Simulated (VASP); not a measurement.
# GaAs: quasiparticle gap under strain

How does the quasiparticle gap of GaAs follow strain, and does the starting functional get the slope right? The cell is of the zinc-blende type, one of the forms listed for this formula. The start is a cell from a database of measured crystal structures.

Main program and level: VASP 6.6.1; r2SCAN; plane waves and PAW (As_GW, Ga_d_GW), in the first sound run; inputs show where later runs differ.

### Step 1. The starting structure

It takes space group F-43m (No. 216, cubic). Conventional cell: a = 5.654 Å, b = 5.654 Å, c = 5.654 Å, α = 90.00°, β = 90.00°, γ = 90.00°. Nearest to As lie 4 Ga at 2.45 Å. Nearest to Ga lie 4 As at 2.45 Å. Farther neighbours are not listed.

### Step 2. Ground state

The orbitals come from a self-consistent r2SCAN run with a tight EDIFF and a narrow smearing. KPOINTS_OPT adds the bands along a path, which shows whether the mesh holds the band edges.

INCAR

```
SYSTEM = GaAs
PREC = Accurate
ENCUT = 430
EDIFF = 1E-08
NELM = 100
ISMEAR = 0
SIGMA = 0.01
LREAL = .FALSE.
ALGO = Normal
METAGGA = R2SCAN
LASPH = .TRUE.
NBANDS = 15
LORBIT = 11
LWAVE = .TRUE.
LCHARG = .FALSE.
KPAR = 8
```

POSCAR

```
GaAs
1.0
    0.0000000000      2.8268500000      2.8268500000
    2.8268500000      0.0000000000      2.8268500000
    2.8268500000      2.8268500000      0.0000000000
As Ga
1 1
Direct
    0.7500000000      0.7500000000      0.7500000000
    0.0000000000      0.0000000000      0.0000000000
```

KPOINTS

```
Automatic mesh
0
Gamma
6 6 6
0 0 0
```

KPOINTS_OPT

```
Line mode
12
Line-mode
Reciprocal
  0.00000000   0.00000000   0.00000000 GAMMA
  0.50000000   0.00000000   0.50000000 X

  0.50000000   0.00000000   0.50000000 X
  0.50000000   0.25000000   0.75000000 W

  0.50000000   0.25000000   0.75000000 W
  0.37500000   0.37500000   0.75000000 K

  0.37500000   0.37500000   0.75000000 K
  0.00000000   0.00000000   0.00000000 GAMMA

  0.00000000   0.00000000   0.00000000 GAMMA
  0.50000000   0.50000000   0.50000000 L

  0.50000000   0.50000000   0.50000000 L
  0.62500000   0.25000000   0.62500000 U

  0.62500000   0.25000000   0.62500000 U
  0.50000000   0.25000000   0.75000000 W

  0.50000000   0.25000000   0.75000000 W
  0.50000000   0.50000000   0.50000000 L

  0.50000000   0.50000000   0.50000000 L
  0.37500000   0.37500000   0.75000000 K

  0.62500000   0.25000000   0.62500000 U
  0.50000000   0.00000000   0.50000000 X
```

PAW data sets: As_GW and Ga_d_GW (PBE family, release 64).

Started as:

```bash
$ mpirun -np 8 vasp_std
```

What it wrote:

```text
[banner, memory and clock lines left out]
running    8 mpi-ranks, on    1 nodes
 distrk:  each k-point on    1 cores,    8 groups
 distr:  one band on    1 cores,    1 groups

 POSCAR found type information on POSCAR AsGa
 POSCAR found :  2 types and       2 ions
|                                                                             |
|           W    W    AA    RRRRR   N    N  II  N    N   GGGG   !!!           |
|           W    W   A  A   R    R  NN   N  II  NN   N  G    G  !!!           |
|           W    W  A    A  R    R  N N  N  II  N N  N  G       !!!           |
|           W WW W  AAAAAA  RRRRR   N  N N  II  N  N N  G  GGG   !            |
|           WW  WW  A    A  R   R   N   NN  II  N   NN  G    G                |
|           W    W  A    A  R    R  N    N  II  N    N   GGGG   !!!           |
|                                                                             |
|     For optimal performance we recommend to set                             |
|       NCORE = 2 up to number-of-cores-per-socket                            |
|     NCORE specifies how many cores store one orbital (NPAR=cpu/NCORE).      |
|     This setting can greatly improve the performance of VASP for DFT.       |
|     The default, NCORE=1 might be grossly inefficient on modern             |
|     multi-core architectures or massively parallel machines. Do your        |
|     Unfortunately you need to use the default for GW and RPA                |
|     calculations (for HF NCORE is supported but not extensively tested      |
|     yet).                                                                   |
|                                                                             |

|                                                                             |
|               ----> ADVICE to this user running VASP <----                  |
|                                                                             |
|     You enforced a specific xc type in the INCAR file but a different       |
|     [... a line on the potential file left out ...]
|     I HOPE YOU KNOW WHAT YOU ARE DOING!                                     |
|                                                                             |

 LDA part: xc-table for (None), standard interpolation
 POSCAR, INCAR and KPOINTS ok, starting setup
 FFT: planning ... GRIDC
 FFT: planning ... GRID_SOFT
 FFT: planning ... GRID
 WAVECAR not read
 entering main loop
       N       E                     dE             d eps       ncg     rms          rms(c)
DAV:   1     0.972002260865E+02    0.97200E+02   -0.96530E+03   512   0.136E+03
DAV:   2    -0.231491627493E+02   -0.12035E+03   -0.11699E+03   543   0.307E+02
DAV:   3    -0.292792023925E+02   -0.61300E+01   -0.60886E+01   620   0.670E+01
DAV:   4    -0.294797044271E+02   -0.20050E+00   -0.20045E+00   662   0.142E+01
DAV:   5    -0.294819786311E+02   -0.22742E-02   -0.22742E-02   642   0.115E+00    0.424E+00
DAV:   6    -0.270864287100E+02    0.23955E+01   -0.86398E-01   606   0.230E+01    0.256E+00
DAV:   7    -0.270636552516E+02    0.22773E-01   -0.25109E-01   627   0.101E+01    0.917E-01
DAV:   8    -0.270655211790E+02   -0.18659E-02   -0.15744E-02   804   0.207E+00    0.297E-01
DAV:   9    -0.270652410498E+02    0.28013E-03   -0.13791E-02   613   0.278E+00    0.813E-02
DAV:  10    -0.270648917079E+02    0.34934E-03   -0.22696E-03   662   0.122E+00    0.171E-02
DAV:  11    -0.270649152036E+02   -0.23496E-04   -0.94370E-05   710   0.157E-01    0.140E-02
DAV:  12    -0.270648983107E+02    0.16893E-04   -0.85508E-05   669   0.235E-01    0.409E-03
DAV:  13    -0.270648993272E+02   -0.10165E-05   -0.73079E-06   634   0.725E-02    0.734E-04
DAV:  14    -0.270648991232E+02    0.20397E-06   -0.15864E-07   693   0.909E-03    0.236E-04
DAV:  15    -0.270648990234E+02    0.99786E-07   -0.27560E-08   522   0.390E-03    0.725E-05
DAV:  16    -0.270648989973E+02    0.26159E-07   -0.26166E-09   380   0.110E-03    0.320E-05
DAV:  17    -0.270648989842E+02    0.13073E-07   -0.99651E-10   338   0.732E-04    0.191E-05
DAV:  18    -0.270648989859E+02   -0.16980E-08   -0.20665E-10   345   0.236E-04
   1 F= -.27064899E+02 E0= -.27064899E+02  d E =-.859176E-57
 Start KPOINTS_OPT (optional k-point list driver)
k-point batch [1-16\120]
       N       E                     dE             ncg
DAV:   1     0.164384001622E+02   -0.60080E+04      528
DAV:   2    -0.192377897236E+04   -0.19402E+04      501
DAV:   3    -0.203303162109E+04   -0.10925E+03      669
DAV:   4    -0.203669353058E+04   -0.36619E+01      612
DAV:   5    -0.203677616668E+04   -0.82636E-01      729
DAV:   6    -0.203677727073E+04   -0.11041E-02      646
DAV:   7    -0.203677729419E+04   -0.23454E-04      722
DAV:   8    -0.203677729454E+04   -0.35471E-06      652
DAV:   9    -0.203677729455E+04   -0.66455E-08      609
[...]
k-point batch [113-120\120]
       N       E                     dE             ncg
DAV:   1     0.492609917182E+04   -0.48450E+04      264
DAV:   2     0.395865887976E+04   -0.96744E+03      261
DAV:   3     0.390474301907E+04   -0.53916E+02      324
DAV:   4     0.390284167511E+04   -0.19013E+01      353
DAV:   5     0.390282410335E+04   -0.17572E-01      310
DAV:   6     0.390282355591E+04   -0.54744E-03      353
DAV:   7     0.390282355125E+04   -0.46513E-05      317
DAV:   8     0.390282355112E+04   -0.13556E-06      395
DAV:   9     0.390282355112E+04   -0.14079E-08      260
 writing wavefunctions
```

Wall time 44 s (8 MPI ranks of AMD EPYC 7R43, shared host); peak memory 1.1 GiB; 5.7 min of CPU time.

Lines that name or quote the potential files are left out of all logs, and their timing lines are given in words.

From OUTCAR (step 2):

```text
ion  position               nearest neighbor table
   1  0.750  0.750  0.750-   2 2.45   2 2.45   2 2.45   2 2.45
   2  0.000  0.000  0.000-   1 2.45   1 2.45   1 2.45   1 2.45

  LATTYP: Found a face centered cubic cell.
 ALAT       =     5.6537000000

 Subroutine GETGRP returns: Found 24 space group operations
 (whereof 24 operations were pure point group operations)

The static configuration has the point symmetry T_d .

 Found     16 irreducible k-points:

   k-points           NKPTS =     16   k-points in BZ     NKDIM =     16   number of bands    NBANDS=     15

   dimension x,y,z NGX =    28 NGY =   28 NGZ =   28
   dimension x,y,z NGXF=    56 NGYF=   56 NGZF=   56

   ENCUT  =  430.0 eV  31.60 Ry    5.62 a.u.   6.76  6.76  6.76*2*pi/ulx,y,z

   NELECT =      18.0000    total number of electrons

 k-points in reciprocal lattice and weights: Automatic mesh
   0.00000000  0.00000000  0.00000000       0.005
   0.16666667  0.00000000  0.00000000       0.037
   0.33333333  0.00000000  0.00000000       0.037
   0.50000000  0.00000000  0.00000000       0.019
   0.16666667  0.16666667  0.00000000       0.028
   0.33333333  0.16666667  0.00000000       0.111
   0.50000000  0.16666667  0.00000000       0.111
  -0.33333333  0.16666667  0.00000000       0.111
  -0.16666667  0.16666667  0.00000000       0.056
[...]
-0.33333333  0.33333333  0.16666667       0.111
  -0.33333333  0.50000000  0.16666667       0.056

 average (electrostatic) potential at core
       1 -54.9934       2 -71.3169

 E-fermi :   3.7148

 k-point     1 :       0.0000    0.0000    0.0000
  band No.  band energies     occupation
    ...
      5     -11.5334      2.00000
      6      -9.6029      2.00000
      7       3.6044      2.00000
      8       3.6044      2.00000
      9       3.6044      2.00000
     10       4.5914      0.00000
     11       7.6427      0.00000
     12       7.6429      0.00000
     13       7.6429      0.00000
     14      11.8449      0.00000
    ...

 k-point     2 :       0.1667    0.0000    0.0000
  band No.  band energies     occupation
    ...
      5     -11.5333      2.00000
      6      -9.2654      2.00000
      7       0.9074      2.00000
      8       3.2120      2.00000
      9       3.2121      2.00000
     10       5.6119      0.00000
     11       8.2116      0.00000
     12       8.2117      0.00000
     13       8.6985      0.00000
     14      13.1582      0.00000
    ...

 k-point     3 :       0.3333    0.0000    0.0000
  band No.  band energies     occupation
    ...
      5     -11.5315      2.00000
      6      -8.3980      2.00000
      7      -1.8895      2.00000
      8       2.6431      2.00000
      9       2.6432      2.00000
     10       5.1820      0.00000
     11       8.6508      0.00000
     12       8.6510      0.00000
     13      11.3866      0.00000
     14      13.0042      0.00000
    ...

  Total        0.0865095      0.0865095      0.0865095      0.0000000      0.0000000     -0.0000000
  in kB        3.0678622      3.0678622      3.0678622      0.0000000      0.0000000     -0.0000000
  external PRESSURE =       3.0678622 kB  Pullay stress =       0.0000000 kB

  energy-cutoff  :      430.00
  volume of cell :       45.18
      direct lattice vectors                 reciprocal lattice vectors
     0.000000000  2.826850000  2.826850000    -0.176875321  0.176875321  0.176875321
     2.826850000  0.000000000  2.826850000     0.176875321 -0.176875321  0.176875321
     2.826850000  2.826850000  0.000000000     0.176875321  0.176875321 -0.176875321

 POSITION                                       TOTAL-FORCE (eV/Angst)
 -----------------------------------------------------------------------------------
      4.24027      4.24027      4.24027        -0.000000     -0.000000     -0.000000
      0.00000      0.00000      0.00000         0.000000      0.000000      0.000000
 -----------------------------------------------------------------------------------
    total drift:                               -0.000326     -0.000326     -0.000319

  FREE ENERGIE OF THE ION-ELECTRON SYSTEM (eV)
  ---------------------------------------------------
  free  energy   TOTEN  =       -27.0648989859 eV

  energy  without entropy=      -27.0648989859  energy(sigma->0) =      -27.06489899

 total charge
# of ion       s       p       d       tot
------------------------------------------
    1        1.176   1.614   0.032   2.821
    2        0.846   0.801   9.948  11.596
--------------------------------------------------
tot          2.022   2.415   9.980  14.418

[... 3 further parts left out ...]
```

The PAW data sets were made with PBE, which is usual practice but a small mismatch for other functionals.

Numbers from this step:

```
free energy (TOTEN)               : -27.06 eV
Fermi energy                      : 3.715 eV
pressure                          : 0.3068 GPa
least gap on mesh and path        : 0.9870 eV
least direct gap on mesh and path : 0.9870 eV
```

The highest empty bands on the path are converged less tightly, to about 0.1 eV. The electronic bands at the labelled points (eV, zero at the valence-band top; v1 is the highest filled band, c1 the lowest empty one):

| point | v3 | v2 | v1 | c1 | c2 | c3 | c4 |
| --- | --- | --- | --- | --- | --- | --- | --- |
| Γ | 0.00 | 0.00 | 0.00 | 0.99 | 4.04 | 4.04 | 4.04 |
| 0.45 of the way | -3.73 | -1.57 | -1.57 | 2.42 | 3.73 | 6.66 | 6.66 |
| X | -6.99 | -2.78 | -2.78 | 1.75 | 1.95 | 10.86 | 10.86 |
| 0.45 of the way | -6.91 | -3.18 | -3.10 | 2.69 | 2.90 | 9.00 | 9.17 |
| W | -6.79 | -3.65 | -3.44 | 5.02 | 5.06 | 5.90 | 6.48 |
| 0.45 of the way | -6.78 | -3.85 | -2.94 | 3.44 | 5.10 | 6.98 | 7.41 |
| K | -6.79 | -3.97 | -2.34 | 2.27 | 5.02 | 8.53 | 8.58 |
| 0.45 of the way | -4.97 | -2.79 | -0.85 | 3.11 | 5.38 | 5.42 | 6.06 |
| Γ | 0.00 | 0.00 | 0.00 | 0.99 | 4.04 | 4.04 | 4.04 |
| 0.45 of the way | -3.80 | -0.62 | -0.62 | 1.88 | 4.87 | 4.87 | 6.06 |
| L | -6.81 | -1.19 | -1.19 | 1.36 | 4.98 | 4.98 | 8.29 |
| 0.45 of the way | -6.69 | -2.88 | -1.62 | 2.69 | 4.93 | 6.06 | 8.28 |
| U | -6.79 | -3.97 | -2.34 | 2.27 | 5.02 | 8.53 | 8.58 |
| 0.45 of the way | -6.79 | -3.89 | -2.79 | 3.12 | 5.08 | 7.28 | 7.67 |
| W | -6.79 | -3.65 | -3.44 | 5.02 | 5.06 | 5.90 | 6.48 |
| 0.45 of the way | -6.64 | -3.46 | -2.14 | 3.55 | 4.56 | 6.89 | 8.25 |
| L | -6.81 | -1.19 | -1.19 | 1.36 | 4.98 | 4.98 | 8.29 |
| 0.55 of the way | -6.66 | -3.26 | -1.76 | 2.73 | 5.26 | 6.47 | 7.89 |
| K | -6.79 | -3.97 | -2.34 | 2.27 | 5.02 | 8.53 | 8.58 |
| jump to U | -6.79 | -3.97 | -2.34 | 2.27 | 5.02 | 8.53 | 8.58 |
| 0.55 of the way | -6.94 | -3.23 | -2.69 | 1.93 | 2.72 | 9.97 | 10.15 |
| X | -6.99 | -2.78 | -2.78 | 1.75 | 1.95 | 10.86 | 10.86 |

Of the projections kept (As, Ga), the largest for each band there; the rest of the weight can lie on other orbitals:

| point | v3 | v2 | v1 | c1 | c2 | c3 | c4 |
| --- | --- | --- | --- | --- | --- | --- | --- |
| Γ | As 0.75 | As 0.75 | As 0.75 | Ga 0.52 | Ga 0.79 | Ga 0.79 | Ga 0.79 |
| X | Ga 0.74 | As 0.61 | As 0.61 | Ga 0.63 | Ga 0.62 | Ga 0.56 | Ga 0.56 |
| W | Ga 0.75 | As 0.63 | As 0.57 | As 0.56 | As 0.74 | Ga 0.70 | Ga 0.73 |
| K | Ga 0.73 | As 0.60 | As 0.62 | Ga 0.62 | As 0.55 | Ga 0.58 | Ga 0.55 |
| Γ | As 0.75 | As 0.75 | As 0.75 | Ga 0.52 | Ga 0.79 | Ga 0.79 | Ga 0.79 |
| L | Ga 0.62 | As 0.66 | As 0.66 | Ga 0.61 | Ga 0.67 | Ga 0.67 | As 0.58 |

The electronic bands as a text plot (rows in eV, shown from -7.0 to 4.0 only):

```
    3.8 |++ +       +             +                 +
    3.3 |  + +      +  +                             +
    2.9 |  ++ ++          +++++             ++  +     +    +   +
    2.4 | +     +  +    ++     +              ++          + ++
    2.0 |    +++ ++             +  ++++    +           + +    +++
    1.5 |+      +                +     ++++             +
    1.1 |                         +
    0.6 |
    0.1 |                       ***
   -0.3 |**                    *** ***
   -0.8 |  *                 *** *    **
   -1.2 | * *               *      *    ****           ***
   -1.7 |    *            **    *           **       *** ***
   -2.2 |  *  *          *    *     *      *  **            **
   -2.6 |      ****     *    * *                *   * *   *   ***
   -3.1 |   *     ***  *    *        *      *    * * *     *   **
   -3.5 |           ***    *                 *   ** *
   -4.0 |              ****                   ***  *        ***
   -4.5 |    *                *       *
   -4.9 |                    *
   -5.4 |     *             *          *
   -5.8 |      *           *
   -6.3 |       *         *             *
   -6.8 |        *********               ************************
         Γ       X    W  K        Γ      L     U  W     L   K|U X
```

The cell has a gap of 0.987 eV on mesh and path. Spin-orbit coupling is left out, which can shift or reorder these edges.

### Step 3. Empty bands

The next step needs empty bands that the ground-state run didn't converge, so the Hamiltonian is diagonalised exactly for NBANDS bands, in a single step. LOPTICS writes the k-derivatives of the orbitals (WAVEDER), which give the long-wavelength limit of the screening.

INCAR

```
SYSTEM = GaAs
PREC = Accurate
ENCUT = 430
ISMEAR = 0
SIGMA = 0.01
LREAL = .FALSE.
METAGGA = R2SCAN
LASPH = .TRUE.
NBANDS = 192
ALGO = Exact
NELM = 1
LWAVE = .TRUE.
LCHARG = .FALSE.
LOPTICS = .TRUE.
NEDOS = 1000
CSHIFT = 0.1
```

POSCAR is that of step 2.

KPOINTS is that of step 2.

Started as:

```bash
$ mpirun -np 8 vasp_std
```

What it wrote:

```text
[banner, memory and clock lines left out]
running    8 mpi-ranks, on    1 nodes
 distrk:  each k-point on    8 cores,    1 groups
 distr:  one band on    1 cores,    8 groups

 POSCAR found type information on POSCAR AsGa
 POSCAR found :  2 types and       2 ions
 [... a notice as in an earlier step ...]

 [... a notice as in an earlier step ...]

 LDA part: xc-table for (None), standard interpolation
 found WAVECAR, reading the header
  number of bands has changed, file:    15 present:   192
  trying to continue reading WAVECAR, but it might fail
 POSCAR, INCAR and KPOINTS ok, starting setup
 FFT: planning ... GRIDC
 FFT: planning ... GRID_SOFT
 FFT: planning ... GRID
 reading WAVECAR
 random initialization beyond band           15
 the WAVECAR file was read successfully
 initial charge from wavefunction
 entering main loop
       N       E                     dE             d eps       ncg     rms          rms(c)
DIA:   1    -0.270648989831E+02   -0.27065E+02    0.00000E+00     0   0.000E+00
   1 F= -.27064899E+02 E0= -.27064899E+02  d E =-.349886E-58
 writing wavefunctions
 optical routines
 imaginary and real dielectric function
 direction            1
 direction            2
 direction            3
```

The job ended after 23 s (8 MPI ranks; peak memory 1.1 GiB; 2.9 min of CPU time).

From OUTCAR (step 3):

```text
The static configuration has the point symmetry T_d .

 Found     16 irreducible k-points:

   k-points           NKPTS =     16   k-points in BZ     NKDIM =     16   number of bands    NBANDS=    192

   NELECT =      18.0000    total number of electrons

 E-fermi :   3.7163

 k-point     1 :       0.0000    0.0000    0.0000
  band No.  band energies     occupation
    ...
      5     -11.5335      2.00000
      6      -9.6029      2.00000
      7       3.6044      2.00000
      8       3.6044      2.00000
      9       3.6044      2.00000
     10       4.5914      0.00000
     11       7.6427      0.00000
     12       7.6429      0.00000
     13       7.6429      0.00000
     14      11.8449      0.00000
    ...

 k-point     3 :       0.3333    0.0000    0.0000
  band No.  band energies     occupation
    ...
      5     -11.5316      2.00000
      6      -8.3980      2.00000
      7      -1.8895      2.00000
      8       2.6431      2.00000
      9       2.6432      2.00000
     10       5.1820      0.00000
     11       8.6508      0.00000
     12       8.6510      0.00000
     13      11.3866      0.00000
     14      13.0042      0.00000
    ...

  Total        0.0873450      0.0873450      0.0873450      0.0000000      0.0000000      0.0000000
  in kB        3.0974929      3.0974929      3.0974929      0.0000000      0.0000000      0.0000000
  external PRESSURE =       3.0974929 kB  Pullay stress =       0.0000000 kB

 POSITION                                       TOTAL-FORCE (eV/Angst)
 -----------------------------------------------------------------------------------
      4.24027      4.24027      4.24027        -0.000000      0.000000      0.000000
      0.00000      0.00000      0.00000         0.000000     -0.000000     -0.000000
 -----------------------------------------------------------------------------------
    total drift:                               -0.000326     -0.000326     -0.000319

  FREE ENERGIE OF THE ION-ELECTRON SYSTEM (eV)
  ---------------------------------------------------
  free  energy   TOTEN  =       -27.0648989831 eV

  energy  without entropy=      -27.0648989831  energy(sigma->0) =      -27.06489898

 plasma frequency squared (from intraband transitions) (eV^2)
  --------------------------------------------------------------------------------------
       0.000       0.000      -0.000
       0.000       0.000       0.000
      -0.000       0.000       0.000

[... 10 parts as in an earlier step ...]

[... 2 further parts left out ...]
```

The gap is read on the k-mesh alone, so it is an upper bound where the band edges lie off the mesh.

Numbers from this step:

- gap on the k-mesh: 0.9870 eV
- least direct gap on the k-mesh: 0.9870 eV

WAVECAR now holds 192 bands for 18 electrons. Its independent-particle dielectric tensor has xx, yy, zz = 18.9, 18.9, 18.9 on this mesh, which isn't tested for convergence in mesh or bands and lacks local fields.

(Continued in part 2 of 4.)

[Lines on the potential files, build, host, timing and source positions are cut from VASP's logs without a mark.]

[Logs are printed without paths, hosts, clocks, repeated set-up lines and the standing remarks that a program may print on its own settings, such as how far it seeks lower states.]

[Hosts, paths, dates, database ids (printed as entryN), source tags and the programs' standing remarks are cut or masked in the printed files.]

[Pressures printed for these runs are not shown converged in the cutoff: they can be off by several GPa and have the wrong sign.]

[In band tables of VASP the shares of atoms and orbitals are scaled to a sum of 1 inside the atoms' spheres.]
